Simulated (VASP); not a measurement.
# Ba2CaMoO6 (Fm-3m) in VASP: a series of runs

Ba2CaMoO6 is run at these levels: r2SCAN; tasks: single point.

Program: VASP 6.6.1. These are calculated values, not measurements. Logs are shortened: lines on timing, memory, paths and dates and some standing lists are left out, and cuts for length are marked.

### Step 1. The cell of the first run

Symmetry: Fm-3m, No. 225, cubic system. Conventional cell: a = 8.031 Å, b = 8.031 Å, c = 8.031 Å, α = 90.00°, β = 90.00°, γ = 90.00°. Within 3.7 Å of Ba (site symmetry -43m) lie 12 O at 2.84 Å and 4 Ca at 3.48 Å and 4 Mo at 3.48 Å. Ca (site symmetry m-3m) has 6 O at 2.18 Å within 2.9 Å. Mo (site symmetry m-3m) has 6 O at 1.83 Å within 2.4 Å. Within 2.4 Å of O (site symmetry 4mm) lie 1 Mo at 1.83 Å and 1 Ca at 2.18 Å.

### Step 2. Single point, r2SCAN

File POSCAR:

```
Ba2CaMoO6
1.0
    0.0000000000      4.0152635041      4.0152635041
    4.0152635041      0.0000000000      4.0152635041
    4.0152635041      4.0152635041      0.0000000000
Ba Ca Mo O
2 1 1 6
Direct
    0.2500000000      0.2500000000      0.2500000000
    0.7500000000      0.7500000000      0.7500000000
    0.0000000000      0.0000000000      0.0000000000
    0.5000000000      0.5000000000      0.5000000000
    0.7281400000      0.2718600000      0.2718600000
    0.2718600000      0.7281400000      0.2718600000
    0.2718600000      0.7281400000      0.7281400000
    0.7281400000      0.2718600000      0.7281400000
    0.2718600000      0.2718600000      0.7281400000
    0.7281400000      0.7281400000      0.2718600000
```

File INCAR.step1:

```
SYSTEM = Ba2CaMoO6
PREC = Accurate
ENCUT = 520
ISMEAR = 0
SIGMA = 0.01
LREAL = .FALSE.
LASPH = .TRUE.
NELM = 100
NBANDS = 51
GGA = PE
ALGO = Normal
EDIFF = 1E-4
LWAVE = .TRUE.
LCHARG = .FALSE.
```

File INCAR.step2:

```
SYSTEM = Ba2CaMoO6
PREC = Accurate
ENCUT = 520
EDIFF = 1E-7
ISMEAR = 0
SIGMA = 0.01
LREAL = .FALSE.
LASPH = .TRUE.
NELM = 100
ALGO = Normal
ISIF = 2
LWAVE = .FALSE.
LCHARG = .TRUE.
METAGGA = R2SCAN
LMIXTAU = .TRUE.
LELF = .TRUE.
LVHAR = .TRUE.
NBANDS = 51
ISTART = 1
```

File KPOINTS:

```
regular mesh
0
G
  5 5 5
  0 0 0
```

Potentials or basis: VASP PAW PBE potentials, release 64 (Ba_sv, Ca_sv, Mo_sv, O).

Run with:

```sh
$ cat potpaw_PBE.64/Ba_sv/POTCAR potpaw_PBE.64/Ca_sv/POTCAR potpaw_PBE.64/Mo_sv/POTCAR potpaw_PBE.64/O/POTCAR > POTCAR
$ cp INCAR.step1 INCAR
$ mpirun -np 1 vasp_std > vasp.out
$ cp INCAR.step2 INCAR
$ mpirun -np 1 vasp_std > vasp.out
```

OUTCAR:

```text
SYSTEM = Ba2CaMoO6
   PREC = Accurate
   ENCUT = 520
   EDIFF = 1E-7
   ISMEAR = 0
   LREAL = .FALSE.
   LASPH = .TRUE.
   NELM = 100
   ISIF = 2
   METAGGA = R2SCAN
   ISTART = 1

 ion  position               nearest neighbor table
   1  0.250  0.250  0.250-   5 2.84   6 2.84   9 2.84   7 2.84   8 2.84   9 2.84   6 2.84   7 2.84
                            10 2.84   5 2.84   8 2.84  10 2.84   4 3.48   3 3.48   3 3.48   4 3.48
   2  0.750  0.750  0.750-   6 2.84   7 2.84   9 2.84   5 2.84   8 2.84   9 2.84   5 2.84   6 2.84
                            10 2.84   7 2.84   8 2.84  10 2.84   3 3.48   4 3.48   4 3.48   4 3.48
   3  0.000  0.000  0.000-   5 2.18   6 2.18   7 2.18   8 2.18   9 2.18  10 2.18   2 3.48   2 3.48
                             1 3.48   2 3.48   2 3.48   1 3.48   1 3.48   1 3.48
   4  0.500  0.500  0.500-   5 1.83   6 1.83   7 1.83   8 1.83   9 1.83  10 1.83   1 3.48   1 3.48
                             1 3.48   2 3.48   1 3.48   2 3.48   2 3.48   2 3.48
   5  0.728  0.272  0.272-   4 1.83   3 2.18   1 2.84   1 2.84   2 2.84   2 2.84
   6  0.272  0.728  0.272-   4 1.83   3 2.18   1 2.84   1 2.84   2 2.84   2 2.84
   7  0.272  0.728  0.728-   4 1.83   3 2.18   2 2.84   1 2.84   1 2.84   2 2.84
   8  0.728  0.272  0.728-   4 1.83   3 2.18   2 2.84   1 2.84   1 2.84   2 2.84
   9  0.272  0.272  0.728-   4 1.83   3 2.18   1 2.84   1 2.84   2 2.84   2 2.84
  10  0.728  0.728  0.272-   4 1.83   3 2.18   2 2.84   1 2.84   1 2.84   2 2.84

  LATTYP: Found a face centered cubic cell.
 ALAT       =     8.0305270082

  Lattice vectors:

 A1 = (   0.0000000000,   4.0152635041,   4.0152635041)
 A2 = (   4.0152635041,   0.0000000000,   4.0152635041)
 A3 = (   4.0152635041,   4.0152635041,   0.0000000000)

Analysis of symmetry for initial positions (statically):
=====================================================================
 Subroutine PRICEL returns:
 Original cell was already a primitive cell.

 Routine SETGRP: Setting up the symmetry group for a
 face centered cubic supercell.

 Subroutine GETGRP returns: Found 48 space group operations
 (whereof 48 operations were pure point group operations)
 out of a pool of 48 trial point group operations.

The static configuration has the point symmetry O_h .

Analysis of symmetry for dynamics (positions and initial velocities):
=====================================================================
 Subroutine PRICEL returns:
 Original cell was already a primitive cell.

 Routine SETGRP: Setting up the symmetry group for a
 face centered cubic supercell.

 Subroutine GETGRP returns: Found 48 space group operations
 (whereof 48 operations were pure point group operations)
 out of a pool of 48 trial point group operations.

The dynamic configuration has the point symmetry O_h .

 Subroutine INISYM returns: Found 48 space group operations
 (whereof 48 operations are pure point group operations),
 and found     1 'primitive' translations

----------------------------------------------------------------------------------------

                                     Primitive cell

  volume of cell :     129.4709

  direct lattice vectors                    reciprocal lattice vectors
     0.000000000  4.015263504  4.015263504    -0.124524829  0.124524829  0.124524829
     4.015263504  0.000000000  4.015263504     0.124524829 -0.124524829  0.124524829
     4.015263504  4.015263504  0.000000000     0.124524829  0.124524829 -0.124524829

  length of vectors
     5.678440104  5.678440104  5.678440104     0.215683330  0.215683330  0.215683330

  position of ions in fractional coordinates (direct lattice)
     0.250000000  0.250000000  0.250000000
     0.750000000  0.750000000  0.750000000
     0.000000000  0.000000000  0.000000000
     0.500000000  0.500000000  0.500000000
     0.728140000  0.271860000  0.271860000
     0.271860000  0.728140000  0.271860000
     0.271860000  0.728140000  0.728140000
     0.728140000  0.271860000  0.728140000
     0.271860000  0.271860000  0.728140000
     0.728140000  0.728140000  0.271860000

  ion indices of the primitive-cell ions
   primitive index   ion index
                 1           1
                 2           2
                 3           3
                 4           4
                 5           5
                 6           6
                 7           7
                 8           8
                 9           9
                10          10

----------------------------------------------------------------------------------------

 KPOINTS: regular mesh

Automatic generation of k-mesh.
 Grid dimensions read from file:
 generate k-points for:    5    5    5

 Generating k-lattice:

  Cartesian coordinates                     Fractional coordinates (reciprocal lattice)
    -0.024904966  0.024904966  0.024904966     0.200000000  0.000000000  0.000000000
     0.024904966 -0.024904966  0.024904966     0.000000000  0.200000000  0.000000000
     0.024904966  0.024904966 -0.024904966     0.000000000  0.000000000  0.200000000

  Length of vectors
     0.043136666  0.043136666  0.043136666

  Shift w.r.t. Gamma in fractional coordinates (k-lattice)
     0.000000000  0.000000000  0.000000000

 Subroutine IBZKPT returns following result:
 ===========================================

 Found     10 irreducible k-points:

 Following reciprocal coordinates:
            Coordinates               Weight
  0.000000  0.000000  0.000000      1.000000
  0.200000  0.000000  0.000000      8.000000
  0.400000  0.000000  0.000000      8.000000
  0.200000  0.200000  0.000000      6.000000
  0.400000  0.200000  0.000000     24.000000
 -0.400000  0.200000  0.000000     24.000000
 -0.200000  0.200000  0.000000     12.000000
  0.400000  0.400000  0.000000      6.000000
 -0.400000  0.400000  0.000000     12.000000
 -0.400000  0.400000  0.200000     24.000000
   k-points           NKPTS =     10   k-points in BZ     NKDIM =     10   number of bands    NBANDS=     51
   number of dos      NEDOS =    301   number of ions     NIONS =     10
   total plane-waves  NPLWV =  74088
   dimension x,y,z NGX =    42 NGY =   42 NGZ =   42
   dimension x,y,z NGXF=    84 NGYF=   84 NGZF=   84
   ions per type =               2   1   1   6
   NGX,Y,Z   is equivalent  to a cutoff of  12.30, 12.30, 12.30 a.u.
   NGXF,Y,Z  is equivalent  to a cutoff of  24.59, 24.59, 24.59 a.u.
 SYSTEM =  Ba2CaMoO6
   PREC   = accura    normal or accurate (medium, high low for compatibility)
   ISTART =      1    job   : 0-new  1-cont  2-samecut
   ICHARG =      0    charge: 1-file 2-atom 10-const
   ISPIN  =      1    spin polarized calculation?
   LNONCOLLINEAR =      F non collinear calculations
   LSORBIT =      F    spin-orbit coupling
   LASPH  =      T    aspherical Exc in radial PAW
   ENCUT  =  520.0 eV  38.22 Ry    6.18 a.u.  10.56 10.56 10.56*2*pi/ulx,y,z
   NELM   =    100;   NELMIN=  2; NELMDL=  0     # of ELM steps
   EDIFF  = 0.1E-06   stopping-criterion for ELM
   LREAL  =      F    real-space projection
   EDIFFG = 0.1E-05   stopping-criterion for IOM
   NSW    =      0    number of steps for IOM
   IBRION =     -1    ionic relax: 0-MD 1-quasi-New 2-CG
   NFREE  =      0    steps in history (QN), initial steepest desc. (CG)
   ISIF   =      2    stress and relaxation
   ISYM   =      2    0-nonsym 1-usesym 2-fastsym
   POTIM  = 0.5000    time-step for ionic-motion
   TEBEG  =    0.0;   TEEND  =   0.0 temperature during run
   PSTRESS=    0.0 pullay stress
   NELECT =      80.0000    total number of electrons
   NUPDOWN=      -1.0000    fix difference up-down
   EMIN   =  10.00;   EMAX   =-10.00  energy-range for DOS
   EFERMI =   0.00;   METHOD = LEGACY
   ISMEAR =     0;   SIGMA  =   0.01  broadening in eV -4-tet -1-fermi 0-gaus
   EFERMI_NEDOS =   21; number of points for ismear=-14 and -15
   IALGO  =     38    algorithm
   IMIX   =      4    mixing-type and parameters
     AMIX     =   0.40;   BMIX     =  1.00
     AMIX_MAG =   1.60;   BMIX_MAG =  1.00
  volume/ion in A,a.u.               =      12.95        87.37
  Fermi-wavevector in a.u.,A,eV,Ry     =   1.394379  2.634994 26.453703  1.944292
  Thomas-Fermi vector in A             =   2.517934
   LORBIT       =      0    0 simple, 1 ext, 2 COOP (PROOUT), +10 PAW based schemes
   METAGGA = R2SCAN    functional components
   LHFCALC =     F    Hartree Fock is set to
   AEXX    =    0.0000 exact exchange contribution
   IVDW    =     0    specifies the selected vdW correction
   LEPSILON=     F    determine dielectric tensor
   LRPA    =     F    only Hartree local field effects (RPA)
 non-spin polarized calculation
 Gauss-broadening in eV      SIGMA  =   0.01
  energy-cutoff  :      520.00
  volume of cell :      129.47
 maximum number of plane-waves:      3503
 NGX is ok and might be reduce to    42
   NGX = 21   NGY = 21   NGZ = 21

 number of electron      80.0000010 magnetization

 Free energy of the ion-electron system (eV)
  ---------------------------------------------------
  ext. energy  EPLUGINS =         0.00000000
  ---------------------------------------------------
  free energy    TOTEN  =      -149.58469262 eV

  energy without entropy =     -149.58469262  energy(sigma->0) =     -149.58469262

 E-fermi :   3.6594     XC(G=0): -11.9247

 val. band max:        3.5316319986   @ k =   0.0000   0.0000   0.0000
 cond. band min:       6.5189008996   @ k =   0.4000   0.4000   0.0000
 fundamental gap:      2.9872689010
 Fermi energy:         3.6594026956

 k-point     1 :       0.0000    0.0000    0.0000
  band No.  band energies     occupation
      1     -59.4560      2.00000
      2     -34.3518      2.00000
      3     -33.0513      2.00000
      4     -33.0513      2.00000
      5     -33.0513      2.00000
      6     -22.3594      2.00000
[... 43 lines left out ...]
     50      11.5608      0.00000
     51      11.6214      0.00000
[... 484 lines left out ...]
     50      12.1460      0.00000
     51      12.3744      0.00000

------------------------ aborting loop because EDIFF is reached ----------------------------------------

  FORCE on cell =-STRESS in cart. coord.  units (eV):
  Direction    XX          YY          ZZ          XY          YZ          ZX
  --------------------------------------------------------------------------------------
  -------------------------------------------------------------------------------------
  Total       23.7477744     23.7477744     23.7477744     -0.0000000      0.0000000      0.0000000
  in kB      293.8741239    293.8741239    293.8741239     -0.0000000      0.0000000      0.0000000
  external PRESSURE =     293.8741239 kB  Pullay stress =       0.0000000 kB

 VOLUME and BASIS-vectors are now :
 -----------------------------------------------------------------------------
  energy-cutoff  :      520.00
  volume of cell :      129.47
      direct lattice vectors                 reciprocal lattice vectors
     0.000000000  4.015263504  4.015263504    -0.124524829  0.124524829  0.124524829
     4.015263504  0.000000000  4.015263504     0.124524829 -0.124524829  0.124524829
     4.015263504  4.015263504  0.000000000     0.124524829  0.124524829 -0.124524829

 POSITION                                       TOTAL-FORCE (eV/Angst)
 -----------------------------------------------------------------------------------
      2.00763      2.00763      2.00763        -0.000000     -0.000000      0.000000
      6.02290      6.02290      6.02290         0.000000     -0.000000     -0.000000
      0.00000      0.00000      0.00000        -0.000000     -0.000000      0.000000
      4.01526      4.01526      4.01526        -0.000000     -0.000000     -0.000000
      2.18318      4.01526      4.01526        -2.322490     -0.000000      0.000000
      4.01526      2.18318      4.01526        -0.000000     -2.322490      0.000000
      5.84735      4.01526      4.01526         2.322490     -0.000000      0.000000
      4.01526      5.84735      4.01526        -0.000000      2.322490      0.000000
      4.01526      4.01526      2.18318        -0.000000     -0.000000     -2.322490
      4.01526      4.01526      5.84735        -0.000000     -0.000000      2.322490
 -----------------------------------------------------------------------------------
    total drift:                               -0.000000      0.000000     -0.000000

  FREE ENERGIE OF THE ION-ELECTRON SYSTEM (eV)
  ---------------------------------------------------
  free  energy   TOTEN  =      -149.5846926248 eV

  energy  without entropy=     -149.5846926248  energy(sigma->0) =     -149.58469262
```

It took 8 min on 1 thread of Oxide Virtual Turin-like, shared host; peak memory 0.29 GiB.

Results:

```yaml
Free_energy: -149.5847 eV
Pressure: 29.4 GPa
Largest_force: 2.322 eV/Å
Band_gap_on_the_k_mesh: 2.99 eV (least direct gap 3.07 eV)
```

Forces in eV/Å, atoms in the order of the input:
```
Ba   0.000  0.000  0.000
Ba   0.000  0.000  0.000
Ca   0.000  0.000  0.000
Mo   0.000  0.000  0.000
O   -2.322  0.000  0.000
O    0.000 -2.322  0.000
O    2.322  0.000  0.000
O    0.000  2.322  0.000
O    0.000  0.000 -2.322
O    0.000  0.000  2.322
```

Levels at points of the mesh, in eV from the valence-band top:
```csv
k point,band 37,band 38,band 39,band 40,band 41,band 42,band 43,band 44
"(0.00, 0.00, 0.00)",-0.25,0.00,0.00,0.00,3.42,3.42,3.42,5.26
```

Caveat: the cell stands under pressure; the PAW data sets were made with another functional, which shifts forces and pressure a little; spin-orbit coupling is left out, which moves the levels of the heavy elements; an odd mesh through Γ misses points on the zone boundary, where band edges can lie. r2SCAN opens gaps a little over a GGA but as a rule still falls short of measured ones.

### Step 3. Single point, r2SCAN

This run uses another cell than the first one, of 13.54 Å³/atom.

POSCAR: that of step 2 with these lines changed.

```diff
@@ -2,5 +2,5 @@
 1.0
-    0.0000000000      4.0152635041      4.0152635041
-    4.0152635041      0.0000000000      4.0152635041
-    4.0152635041      4.0152635041      0.0000000000
+    0.0000000000      4.0752016468      4.0752016468
+    4.0752016468      0.0000000000      4.0752016468
+    4.0752016468      4.0752016468      0.0000000000
 Ba Ca Mo O
```

File INCAR.step1:

```
SYSTEM = Ba2CaMoO6
ALGO = Normal
EDIFF = 1E-4
ENCUT = 520
GGA = PE
ISMEAR = 0
LASPH = .True.
LCHARG = .False.
LREAL = .False.
LWAVE = .True.
NBANDS = 51
NELM = 100
PREC = Accurate
SIGMA = 0.01
```

File INCAR.step2:

```
SYSTEM = Ba2CaMoO6
ALGO = Normal
EDIFF = 1E-7
ENCUT = 520
ISIF = 2
ISMEAR = 0
ISTART = 1
LASPH = .True.
LCHARG = .False.
LMIXTAU = .True.
LREAL = .False.
LWAVE = .False.
METAGGA = R2SCAN
NBANDS = 51
NELM = 100
PREC = Accurate
SIGMA = 0.01
```

File KPOINTS:

```
k-points
0
Gamma
  5 5 5
  0 0 0
```

Potentials or basis: VASP PAW PBE potentials, release 64 (Ba_sv, Ca_sv, Mo_sv, O).

Run with:

```sh
$ cat potpaw_PBE.64/Ba_sv/POTCAR potpaw_PBE.64/Ca_sv/POTCAR potpaw_PBE.64/Mo_sv/POTCAR potpaw_PBE.64/O/POTCAR > POTCAR
$ cp INCAR.step1 INCAR
$ mpirun -np 1 vasp_std > vasp.out
$ cp INCAR.step2 INCAR
$ mpirun -np 1 vasp_std > vasp.out
```

Wall time 9.7 min (1 thread of Oxide Virtual Turin-like, shared host); peak memory 0.37 GiB.

It converged, with:

```yaml
Free_energy: -150.4628 eV
Pressure: 18.4 GPa
Largest_force: 1.537 eV/Å
Band_gap_on_the_k_mesh: 2.84 eV (least direct gap 2.91 eV)
```

Forces on the atoms (eV/Å):
```
Ba   0.000  0.000  0.000
Ba   0.000  0.000  0.000
Ca   0.000  0.000  0.000
Mo   0.000  0.000  0.000
O   -1.537  0.000  0.000
O    0.000 -1.537  0.000
O    1.537  0.000  0.000
O    0.000  1.537  0.000
O    0.000  0.000 -1.537
O    0.000  0.000  1.537
```

Levels at points of the mesh, in eV from the valence-band top:
```
           k point  band 36  band 37  band 38  band 39  band 40  band 41  band 42  band 43  band 44  band 45
(0.00, 0.00, 0.00)    -0.30    -0.30     0.00     0.00     0.00     3.24     3.24     3.24     5.20     5.20
```

Caveat: the cell stands under pressure; the PAW data sets were made with another functional, which shifts forces and pressure a little; spin-orbit coupling is left out, which moves the levels of the heavy elements; an odd mesh through Γ misses points on the zone boundary, where band edges can lie.

(Continued in part 2 of 3.)
